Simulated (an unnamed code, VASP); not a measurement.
# Cross-check of CsH between VASP and the unnamed code

One calculation is typed for both programs; each brings its own data sets and cutoff. How far apart do they land? The cell is taken from a series of VASP runs on this material, whose earlier steps may have relaxed, scaled or displaced it; both programs get it as it stands. Other levels of theory on this material are compared in a session of their own.

Program: the unnamed code. Level of theory: plane waves, with VASP 6.6.1 beside it; band structure at LDA, spin-orbit coupling. Results are calculated unless marked as measured.

## Step 1: The structure

The structure is cubic, space group Pm-3m (No. 221). Conventional cell: a = 3.818 Å, b = 3.818 Å, c = 3.818 Å, α = 90.00°, β = 90.00°, γ = 90.00°. Nearest to Cs lie 8 H at 3.31 Å. Nearest to H lie 8 Cs at 3.31 Å. Farther neighbours are not listed.

## Step 2: VASP: band structure, LDA, spin-orbit coupling

Levels along a path test the potential and the projectors away from the mesh points.

Lines of VASP's logs that name or quote its potential files are left out.

Contents of INCAR:

```
SYSTEM = CsH
PREC = Accurate
ENCUT = 400
EDIFF = 1E-06
NELM = 100
ISMEAR = 0
SIGMA = 0.02
LREAL = .FALSE.
ALGO = Normal
GGA = CA
LNONCOLLINEAR = .TRUE.
MAGMOM = 0 0 0 0 0 0
NBANDS = 22
GGA_COMPAT = .FALSE.
LASPH = .TRUE.
LSORBIT = .TRUE.
LORBIT = 11
LWAVE = .FALSE.
LCHARG = .FALSE.
KPAR = 4
ISIF = 2
```

Contents of POSCAR:

```
CsH
1.0
    3.8184090000      0.0000000000      0.0000000000
    0.0000000000      3.8184090000      0.0000000000
    0.0000000000      0.0000000000      3.8184090000
Cs H
1 1
Direct
    0.0000000000      0.0000000000      0.0000000000
    0.5000000000      0.5000000000      0.5000000000
```

Contents of KPOINTS:

```
Automatic mesh
0
Gamma
8 8 8
0 0 0
```

Contents of KPOINTS_OPT:

```
Line mode
16
Line-mode
Reciprocal
  0.00000000   0.00000000   0.00000000 GAMMA
  0.00000000   0.50000000   0.00000000 X

  0.00000000   0.50000000   0.00000000 X
  0.50000000   0.50000000   0.00000000 M

  0.50000000   0.50000000   0.00000000 M
  0.00000000   0.00000000   0.00000000 GAMMA

  0.00000000   0.00000000   0.00000000 GAMMA
  0.50000000   0.50000000   0.50000000 R

  0.50000000   0.50000000   0.50000000 R
  0.00000000   0.50000000   0.00000000 X

  0.50000000   0.50000000   0.00000000 M
  0.50000000   0.50000000   0.50000000 R
```

PAW data sets: Cs_sv and H (LDA family, release 64).

Command:

```sh
$ mpirun -np 4 vasp_ncl
```

Numbers of over 12 decimals in the logs are rounded to 6 here.

Output:

```text
[banner, memory and clock lines left out]
running    4 mpi-ranks, on    1 nodes
 distrk:  each k-point on    1 cores,    4 groups
 distr:  one band on    1 cores,    1 groups

 POSCAR found type information on POSCAR CsH
 POSCAR found :  2 types and       2 ions
 LDA part: xc-table for (Slater(with rela. corr.)+CA(PZ))
 , standard interpolation
 POSCAR, INCAR and KPOINTS ok, starting setup
 FFT: planning ... GRIDC
 FFT: planning ... GRID_SOFT
 FFT: planning ... GRID
 WAVECAR not read
 entering main loop
       N       E                     dE             d eps       ncg     rms          rms(c)
DAV:   1     0.452801741275E+02    0.45280E+02   -0.34344E+03  1540   0.620E+02
DAV:   2    -0.189165344895E+01   -0.47172E+02   -0.44752E+02  1904   0.129E+02
DAV:   3    -0.571462431151E+01   -0.38230E+01   -0.38100E+01  1904   0.384E+01
DAV:   4    -0.574798139325E+01   -0.33357E-01   -0.33352E-01  1754   0.408E+00
DAV:   5    -0.574814784136E+01   -0.16645E-03   -0.16645E-03  1816   0.298E-01    0.324E+00
DAV:   6    -0.517235968582E+01    0.57579E+00   -0.53716E-01  1700   0.295E+00    0.133E+00
DAV:   7    -0.504985807240E+01    0.12250E+00   -0.56587E-01  1714   0.280E+00    0.620E-01
DAV:   8    -0.505322886111E+01   -0.33708E-02   -0.47600E-02  1660   0.842E-01    0.379E-01
DAV:   9    -0.505424147651E+01   -0.10126E-02   -0.27598E-03  1720   0.317E-01    0.236E-01
DAV:  10    -0.505227843692E+01    0.19630E-02   -0.41986E-03  1706   0.248E-01    0.260E-02
DAV:  11    -0.505233231255E+01   -0.53876E-04   -0.57494E-04  1714   0.955E-02    0.599E-03
DAV:  12    -0.505233236986E+01   -0.57313E-07   -0.10232E-05  1782   0.129E-02    0.444E-03
DAV:  13    -0.505233159729E+01    0.77257E-06   -0.23470E-06  1432   0.646E-03
   1 F= -.50523316E+01 E0= -.50523316E+01  d E =-.371112E-20  mag=    -0.0000    -0.0000     0.0000
 Start KPOINTS_OPT (optional k-point list driver)
k-point batch [1-35\96]
       N       E                     dE             ncg
DAV:   1    -0.120421766282E+04   -0.73497E+04     1540
DAV:   2    -0.297217141960E+04   -0.17680E+04     1878
DAV:   3    -0.311918386535E+04   -0.14701E+03     1992
DAV:   4    -0.312058441016E+04   -0.14005E+01     1800
DAV:   5    -0.312059233032E+04   -0.79202E-02     1930
DAV:   6    -0.312059239451E+04   -0.64193E-04     1860
DAV:   7    -0.312059239515E+04   -0.63960E-06     1756
[...]
k-point batch [71-96\96]
       N       E                     dE             ncg
DAV:   1     0.201660067023E+04   -0.86026E+04     1144
DAV:   2     0.835145994080E+03   -0.11815E+04     1490
DAV:   3     0.739326614569E+03   -0.95819E+02     1426
DAV:   4     0.738391358861E+03   -0.93526E+00     1326
DAV:   5     0.738386290093E+03   -0.50688E-02     1398
DAV:   6     0.738386251604E+03   -0.38489E-04     1348
DAV:   7     0.738386251241E+03   -0.36281E-06     1170
```

From OUTCAR (step 2):

```text
ion  position               nearest neighbor table
   1  0.000  0.000  0.000-
   2  0.500  0.500  0.500-

  LATTYP: Found a simple cubic cell.
 ALAT       =     3.8184090000

 Subroutine GETGRP returns: Found 48 space group operations
 (whereof 48 operations were pure point group operations)

The static configuration has the point symmetry O_h .

 Found     35 irreducible k-points:

   k-points           NKPTS =     35   k-points in BZ     NKDIM =     35   number of bands    NBANDS=     22

   dimension x,y,z NGX =    28 NGY =   28 NGZ =   28
   dimension x,y,z NGXF=    56 NGYF=   56 NGZF=   56

   ENCUT  =  400.0 eV  29.40 Ry    5.42 a.u.   6.23  6.23  6.23*2*pi/ulx,y,z

   NELECT =      10.0000    total number of electrons

 k-points in reciprocal lattice and weights: Automatic mesh
   0.00000000  0.00000000  0.00000000       0.002
   0.12500000  0.00000000  0.00000000       0.012
   0.25000000  0.00000000  0.00000000       0.012
   0.37500000  0.00000000  0.00000000       0.012
   0.50000000  0.00000000  0.00000000       0.006
   0.12500000  0.12500000  0.00000000       0.023
   0.25000000  0.12500000  0.00000000       0.047
   0.37500000  0.12500000  0.00000000       0.047
   0.50000000  0.12500000  0.00000000       0.023
[...]
0.50000000  0.50000000  0.37500000       0.012
   0.50000000  0.50000000  0.50000000       0.002

 average (electrostatic) potential at core
       1 -49.4731       2 -32.3710

 E-fermi :   0.7929

 k-point     1 :       0.0000    0.0000    0.0000
  band No.  band energies     occupation
    ...
      6      -6.7270      1.00000
      7      -6.7270      1.00000
      8      -6.7270      1.00000
      9      -1.4670      1.00000
     10      -1.4670      1.00000
     11       3.7203      0.00000
     12       3.7203      0.00000
     13       3.7203      0.00000
     14       3.7203      0.00000
     15       7.6314      0.00000
    ...

 k-point     2 :       0.1250    0.0000    0.0000
  band No.  band energies     occupation
    ...
      6      -6.9160      1.00000
      7      -6.7019      1.00000
      8      -6.7019      1.00000
      9      -1.2135      1.00000
     10      -1.2135      1.00000
     11       3.8151      0.00000
     12       3.8151      0.00000
     13       4.0355      0.00000
     14       4.0355      0.00000
     15       7.2067      0.00000
    ...

 k-point     3 :       0.2500    0.0000    0.0000
  band No.  band energies     occupation
    ...
      6      -7.2134      1.00000
      7      -6.6404      1.00000
      8      -6.6404      1.00000
      9      -0.6278      1.00000
     10      -0.6278      1.00000
     11       4.0689      0.00000
     12       4.0689      0.00000
     13       4.1626      0.00000
     14       4.1626      0.00000
     15       7.3658      0.00000
    ...

  Total       -0.6908866     -0.6908866     -0.6908866      0.0000000      0.0000000      0.0000000
  in kB      -19.8824543    -19.8824543    -19.8824543      0.0000000      0.0000000      0.0000000
  external PRESSURE =     -19.8824543 kB  Pullay stress =       0.0000000 kB

  energy-cutoff  :      400.00
  volume of cell :       55.67
      direct lattice vectors                 reciprocal lattice vectors
     3.818409000  0.000000000  0.000000000     0.261889179  0.000000000  0.000000000
     0.000000000  3.818409000  0.000000000     0.000000000  0.261889179  0.000000000
     0.000000000  0.000000000  3.818409000     0.000000000  0.000000000  0.261889179

 POSITION                                       TOTAL-FORCE (eV/Angst)
 -----------------------------------------------------------------------------------
      0.00000      0.00000      0.00000         0.000000      0.000000      0.000000
      1.90920      1.90920      1.90920         0.000000      0.000000      0.000000
 -----------------------------------------------------------------------------------
    total drift:                                0.000000      0.000000      0.000000

  FREE ENERGIE OF THE ION-ELECTRON SYSTEM (eV)
  ---------------------------------------------------
  free  energy   TOTEN  =        -5.0523315973 eV

  energy  without entropy=       -5.0523315973  energy(sigma->0) =       -5.05233160

 Spin-Orbit-Coupling matrix elements
 Ion:    1  E_soc:     -0.2977505
 Ion:    2  E_soc:     -0.0000000

 total charge
# of ion       s       p       d       tot
------------------------------------------
    1        1.840   4.667   0.049   6.556
    2        0.456   0.000   0.000   0.456
--------------------------------------------------
tot          2.296   4.667   0.049   7.012

 magnetization (x)
# of ion       s       p       d       tot
------------------------------------------
    1        0.000  -0.000   0.000   0.000
    2        0.000  -0.000   0.000   0.000
--------------------------------------------------
tot          0.000  -0.000   0.000   0.000

 magnetization (y)
# of ion       s       p       d       tot
------------------------------------------
    1       -0.000  -0.000   0.000   0.000
    2        0.000   0.000   0.000   0.000
--------------------------------------------------
tot          0.000  -0.000   0.000   0.000

 magnetization (z)
# of ion       s       p       d       tot
------------------------------------------
    1        0.000  -0.000   0.000   0.000
    2       -0.000  -0.000   0.000  -0.000
--------------------------------------------------
tot         -0.000  -0.000   0.000   0.000

[... 3 further parts left out ...]
```

The run ends at a pressure of -1.99 GPa.

## Step 3: unnamed code: band structure, LDA, spin-orbit coupling

The unnamed code runs on its fully relativistic PAW (standard-fr) files.

The same cell, functional (in two slightly different forms), mesh and smearing now go to the unnamed code, which takes its cutoff from its data sets.

Contents of input.yaml:

```yaml
crystal:
  lattice:
    - [3.818409, 0.0, 0.0]
    - [0.0, 3.818409, 0.0]
    - [0.0, 0.0, 3.818409]
  atoms:
    - { symbol: Cs, position: [0.0, 0.0, 0.0] }
    - { symbol: H, position: [0.5, 0.5, 0.5] }
hamiltonian:
  xc: lda
  pseudopotentials: { kind: paw_fr }
magnetization:
  noncollinear: true
  spin_orbit: true
kpoints:
  mp_grid: { grid: [8, 8, 8] }
  band_path:
    path:
      - [0.0, 0.0, 0.0]
      - [0.0, 0.1, 0.0]
      - [0.0, 0.2, 0.0]
      - [0.0, 0.3, 0.0]
      - [0.0, 0.43333, 0.0]
      - [0.0, 0.5, 0.0]
      - [0.1, 0.5, 0.0]
      - [0.2, 0.5, 0.0]
      - [0.33333, 0.5, 0.0]
      - [0.43333, 0.5, 0.0]
      - [0.5, 0.5, 0.0]
      - [0.36667, 0.36667, 0.0]
      - [0.26667, 0.26667, 0.0]
      - [0.16667, 0.16667, 0.0]
      - [0.06667, 0.06667, 0.0]
      - [0.03333, 0.03333, 0.03333]
      - [0.13333, 0.13333, 0.13333]
      - [0.23333, 0.23333, 0.23333]
      - [0.33333, 0.33333, 0.33333]
      - [0.46667, 0.46667, 0.46667]
      - [0.5, 0.5, 0.5]
      - [0.46667, 0.5, 0.46667]
      - [0.36667, 0.5, 0.36667]
      - [0.23333, 0.5, 0.23333]
      - [0.13333, 0.5, 0.13333]
      - [0.03333, 0.5, 0.03333]
      - [0.5, 0.5, 0.03333]
      - [0.5, 0.5, 0.16667]
      - [0.5, 0.5, 0.26667]
      - [0.5, 0.5, 0.36667]
      - [0.5, 0.5, 0.5]
    npoints: 1
scf:
  occupations: { method: gaussian, width: 0.02 }
  n_extra_bands: 14
output:
  forces: true
  stress: true
  eigenvalues: true
```

Command:

```sh
$ dft run input.yaml --threads 2 --pin off --max-ram 4608MiB --backend cpu --events-out ev --progress --plain --runs-dir out
```

Output:

```text
scf.n_extra_bands = 14 over 10 filled bands (N_el = 10.0): the run solves 24 bands
Engine: dft, aarch64-unknown-linux-gnu
Pseudopotentials: kind: paw_fr
Pseudopotential: Cs, paw_fr, valence charge 9, recommended cutoff 420 eV (normal), Cs.paw#standard-fr
Pseudopotential: H, paw_fr, valence charge 1, recommended cutoff 420 eV (normal), H.paw#standard-fr
Functional definition: SPW92
  exchange = slater_x
  correlation = pw_c
non-collinear run that drives no moment, with spin-orbit: no starting moment large enough to seed its density (crystal.atoms[].spin), no starting occupations that ask for one, no magnetisation constraint and no magnetic field, so the semilocal B_xc is pinned to zero
Crystal: 2 atoms, lattice volume = 55.673 Å³
Basis set: ecut = 420 eV, 1045 PW (Γ)
Bands: 24, of which v1, the nominal top of the filled ones, is band 10 counted from 1 (9 counted from 0)
Symmetry: 48 space group operations + 48 with time reversal
Magnetic group: BNS 221.93 (UNI 1595), of the structure as read, at distance tolerance 3.8e-5 Å
k-points: 35 of 512
Projection manifold: j_resolved (fully-relativistic pseudo-atomic orbitals)
Non-local potential: Cs, projectors of the file, l = 0: 3, l = 1: 4, l = 2: 4, l = 3: 4
Non-local potential: H, projectors of the file, l = 0: 2, l = 1: 2
PAW form: soft (Blöchl's): semilocal exchange-correlation on the pseudo side does not see the compensation charge
PAW frozen core: Cs, regenerated for the run's functional, and the local potential with it (the file was generated under x = pbe(κ = 0.804, μ = 0.219515), c = pbe(β = 0.066725))
PAW one-centre angular grid: Cs, 194 points (default); XC on 64 Gauss nodes
PAW one-centre angular grid: H, 110 points (default); XC on 64 Gauss nodes
Initial density: superposition of atomic densities (chi_scale 0.1, normalization cell, long waves kept (reshape's long-wave potential 0.00 eV rms))
Initial wavefunctions: pseudopotential atomic-orbital guess
Functional: x = slater, c = lda
SCF iter   1: F=—  HF=-5525.393021 eV  |F-HF|=—  |Δ(HF+E_count)|=         —  Δρ=3.04e-2  dr2=9.95e-1  dr2_m=0.00e0 (ungated)  ethr=3.10e-3  |M|=0.00e0 ∫|m|=0.00e0 μB  |m|>n=0.0e0 m-floor=0.0e0 τ_xc=0.0e0  β_m=0.30  ⟨swp⟩=6.5  Hψ=2334  notcnv=0  defer=50
preconditioner: auto → none  [insulator: Δε(μ)=3.628 eV  Ē_g=13.171 eV  σ=0.020 eV  W_gap=1.00  n_scr=6 (ndim 8)  ℏωp=14.1 eV  f_vac=0.000  D(μ)=0.00/eV (n_scr^D=0)  ε∞_Penn≈2.1]
SCF iter   2: F=—  HF=-5525.081842 eV  |F-HF|=—  |Δ(HF+E_count)|=   3.11e-1  Δρ=1.23e-2  dr2=2.01e-1  dr2_m=0.00e0 (ungated)  ethr=3.10e-3  |M|=0.00e0 ∫|m|=0.00e0 μB  |m|>n=0.0e0 m-floor=0.0e0 τ_xc=0.0e0  β_m=0.42  ⟨swp⟩=2.0  Hψ=670  notcnv=0  defer=276
SCF iter   3: F=—  HF=-5525.008708 eV  |F-HF|=—  |Δ(HF+E_count)|=   7.31e-2  Δρ=3.59e-3  dr2=4.41e-3  dr2_m=0.00e0 (ungated)  ethr=2.01e-3  |M|=0.00e0 ∫|m|=0.00e0 μB  |m|>n=0.0e0 m-floor=0.0e0 τ_xc=0.0e0  β_m=0.67  ⟨swp⟩=2.1  Hψ=668  notcnv=0  defer=282
SCF iter   4: F=—  HF=-5525.008956 eV  |F-HF|=—  |Δ(HF+E_count)|=   2.48e-4  Δρ=5.52e-4  dr2=4.32e-4  dr2_m=0.00e0 (ungated)  ethr=4.41e-5  |M|=0.00e0 ∫|m|=0.00e0 μB  |m|>n=0.0e0 m-floor=0.0e0 τ_xc=0.0e0  β_m=0.58  ⟨swp⟩=2.9  Hψ=622  notcnv=0  defer=282
SCF iter   5: F=—  HF=-5525.008803 eV  |F-HF|=—  |Δ(HF+E_count)|=   1.54e-4  Δρ=1.59e-4  dr2=1.90e-5  dr2_m=0.00e0 (ungated)  ethr=4.32e-6  |M|=0.00e0 ∫|m|=0.00e0 μB  |m|>n=0.0e0 m-floor=0.0e0 τ_xc=0.0e0  β_m=0.79  ⟨swp⟩=2.9  Hψ=454  notcnv=0  defer=282
SCF iter   6: F=—  HF=-5525.008798 eV  |F-HF|=—  |Δ(HF+E_count)|=   5.03e-6  Δρ=1.78e-5  dr2=1.37e-7  dr2_m=0.00e0 (ungated)  ethr=1.90e-7  |M|=0.00e0 ∫|m|=0.00e0 μB  |m|>n=0.0e0 m-floor=0.0e0 τ_xc=0.0e0  β_m=0.86  ⟨swp⟩=2.8  Hψ=462  notcnv=0  defer=282
SCF iter   7: F=-5525.008797 eV  HF=-5525.008797 eV  |F-HF|=4.50e-10  |Δ(HF+E_count)|=   2.57e-8  Δρ=9.62e-7  dr2=5.88e-10  dr2_m=0.00e0 (ungated)  ethr=1.00e-9  |M|=0.00e0 ∫|m|=0.00e0 μB  |m|>n=0.0e0 m-floor=0.0e0 τ_xc=0.0e0  ⟨swp⟩=12.1  Hψ=2893  notcnv=0
SCF 1 converged in 7 iterations: F = -5525.008797 eV  dr2 = 5.88e-10
  greatest PAW one-centre occupation: 0.928 electrons in one spin orbital (limit 2), on the Cs atom at site 0 (counted from 0), in its partial waves of l = 0
NSCF: frozen V_eff on 31 k-points
SCF converged after 7 iterations
Magnetization: |M| = 0.0000 μB,  M = (+0.0000, +0.0000, +0.0000) μB
Absolute magnetization: 0.0000 μB (∫|m|)
  site 0: m = (+0.0000, +0.0000, +0.0000) μB, |m| = 0.0000 μB  (R = 1.36 Å)
  site 1: m = (+0.0000, +0.0000, +0.0000) μB, |m| = 0.0000 μB  (R = 1.36 Å)
Free energy (F): -5525.008797 eV
Harris-Foulkes:  -5525.008797 eV  (|F-HF|=4.50e-10)
Internal energy: -5525.008797 eV  (E = F + TS)
E sigma→0 (E₀):  -5525.008797 eV
Fermi energy:    5.361187 eV
--- Per-component energies (eV) ---
  E_band       = -54.136004
  E_kinetic    = 154.861233
  E_local      = -237.469650  (includes V_loc(G=0)·N_el)
  E_nonlocal   = 33.592892
  E_hartree    = 78.309325
  E_xc         = -181.433562
  E_vxc        = -137.873335  (∫ρ·V_xc dr)
  E_paw        = -4907.231591  (= ΣΔE_a)
  E_vpaw       = -23.864557  (= ΣTr[D̂ρ^β])
  E_aug_tail   = -0.000990  (compensation charges beyond the density's cutoff)
  E_ewald      = -465.908061
  E_core_change = 0.271606  (= ΣΔE_core)
  E_smearing   = -0.000000  (= −TS)
  E_closure    = -0.000000  (closes the sum)
  Σ components = -5525.008797   (vs F -5525.008797, Δ=0.00e0)
--- Forces (eV/Å), atoms counted from 1 ---
  atom   1  Cs     0.00000000     0.00000000     0.00000000
  atom   2  H     -0.00000000     0.00000000    -0.00000000
  max |Σ_I F_I| component: 1.85e-30 eV/Å
--- Stress (GPa, compression-positive) ---
       -1.944883      -0.000000       0.000000
        0.000000      -1.944883       0.000000
        0.000000       0.000000      -1.944883
  P = ⅓ Tr σ = -1.9449 GPa (-19.449 kbar)
--- Band table (eV; the first three rows and the last of 35) ---
  k-point 0: bands = [... 6 lower, -3.1471, -3.1471, 2.0993, 2.0993, 7.3170, 7.3170, 7.3170, 7.3170, ... 10 higher]
  k-point 1: bands = [... 6 lower, -3.1221, -3.1221, 2.3519, 2.3519, 7.4104, 7.4104, 7.6264, 7.6264, ... 10 higher]
  k-point 2: bands = [... 6 lower, -3.0605, -3.0605, 2.9354, 2.9354, 7.6623, 7.6623, 7.7428, 7.7428, ... 10 higher]
  k-point 34: bands = [... 6 lower, -4.2217, -4.2217, 4.2097, 4.2097, 6.6859, 6.6859, 6.6859, 6.6859, ... 10 higher]
```

The job ended after 8.1 s (2 threads of Arm Neoverse V2, shared host; peak memory 0.42 GiB; 15 s of CPU time).

Reading the cycles: dr2 is the Hartree energy of the density residual (eV), the measure of convergence; HF is the Harris–Foulkes estimate of the energy, which meets the free energy F at convergence.

## Step 4: Differences

Known differences besides the potentials themselves: spin-orbit coupling enters by fully relativistic files in the unnamed code and inside the spheres in VASP; the two LDA forms differ slightly; the cutoff is 420 eV in the unnamed code and 400 eV in VASP; VASP's log shows a relativistic correction to its local exchange, the unnamed code's none. Total energies have different zeros and are not compared.

The two programs side by side:

| quantity | unnamed code | VASP | difference |
| --- | --- | --- | --- |
| pressure (GPa) | -1.94 | -1.99 | +0.04 |
| gap over the path points (eV) | 2.303 | 2.266 | +0.038 |

Levels at points of the path, from each program's valence-band top (eV; 6 filled, then empty):

```csv
k (reciprocal lattice),unnamed code,VASP
0.000 0.000 0.000,-7.36 -7.36 -7.36 -7.36 -2.11 -2.11 3.11 3.11 3.11 3.11 6.98 6.98,-7.40 -7.40 -7.40 -7.40 -2.14 -2.14 3.05 3.05 3.05 3.05 6.96 6.96
0.000 0.100 0.000,-7.49 -7.49 -7.34 -7.34 -1.94 -1.94 3.17 3.17 3.32 3.32 6.64 6.64,-7.53 -7.53 -7.38 -7.38 -1.97 -1.97 3.11 3.11 3.26 3.26 6.65 6.65
0.000 0.200 0.000,-7.74 -7.74 -7.30 -7.30 -1.53 -1.53 3.34 3.34 3.62 3.62 6.34 6.34,-7.78 -7.78 -7.34 -7.34 -1.56 -1.56 3.28 3.28 3.57 3.57 6.41 6.41
0.000 0.300 0.000,-7.93 -7.93 -7.24 -7.24 -1.01 -1.01 3.27 3.27 3.58 3.58 6.56 6.56,-7.96 -7.96 -7.29 -7.29 -1.03 -1.03 3.24 3.24 3.52 3.52 6.53 6.53
0.000 0.433 0.000,-8.03 -8.03 -7.19 -7.19 -0.37 -0.37 2.46 2.46 3.86 3.86 5.97 5.97,-8.05 -8.05 -7.23 -7.23 -0.39 -0.39 2.42 2.42 3.80 3.80 5.92 5.92
0.000 0.500 0.000,-8.04 -8.04 -7.18 -7.18 -0.25 -0.25 2.30 2.30 3.91 3.91 5.90 5.90,-8.06 -8.06 -7.22 -7.22 -0.27 -0.27 2.27 2.27 3.85 3.85 5.84 5.84
0.100 0.500 0.000,-8.09 -8.09 -7.25 -7.25 -0.35 -0.35 2.54 2.54 4.12 4.12 5.67 5.67,-8.11 -8.11 -7.29 -7.29 -0.36 -0.36 2.50 2.50 4.06 4.06 5.65 5.65
0.200 0.500 0.000,-8.26 -8.26 -7.36 -7.36 -0.60 -0.60 3.04 3.04 4.81 4.81 5.38 5.38,-8.29 -8.29 -7.40 -7.40 -0.62 -0.62 3.00 3.00 4.77 4.77 5.39 5.39
0.333 0.500 0.000,-8.56 -8.56 -7.40 -7.40 -1.03 -1.03 3.69 3.69 5.44 5.44 6.11 6.11,-8.60 -8.60 -7.43 -7.43 -1.07 -1.07 3.65 3.65 5.46 5.46 6.10 6.10
0.433 0.500 0.000,-8.67 -8.67 -7.39 -7.39 -1.26 -1.26 4.05 4.05 5.87 5.87 6.41 6.41,-8.71 -8.71 -7.42 -7.42 -1.30 -1.30 4.01 4.01 5.88 5.88 6.47 6.47
```

Among the levels compared at these points, filled levels agree within 46 meV and empty ones within 98 meV. The unnamed code's pressure holds a Pulay correction of 0.03 GPa; VASP's holds none.

## Step 5: Summary of results

* difference in gap over the path points (band structure, LDA, spin-orbit coupling): 0.038 eV

**Reading.** The difference in gap over the path points is 0.038 eV (band structure, LDA, spin-orbit coupling), within the 0.08 eV picked in this series as the mark of a large difference. 5 further runs of this series are not shown here. Such differences can come from data sets, numerical settings and the points named under the comparisons, not from the functional's error against experiment.

[Lines on the potential files, build, host, timing and source positions are cut from VASP's logs without a mark.]

[Logs are printed without paths, hosts, clocks, repeated set-up lines and the standing remarks that a program may print on its own settings, such as how far it seeks lower states.]

[Hosts, paths, dates, database ids (printed as entryN), source tags and the programs' standing remarks are cut or masked in the printed files.]
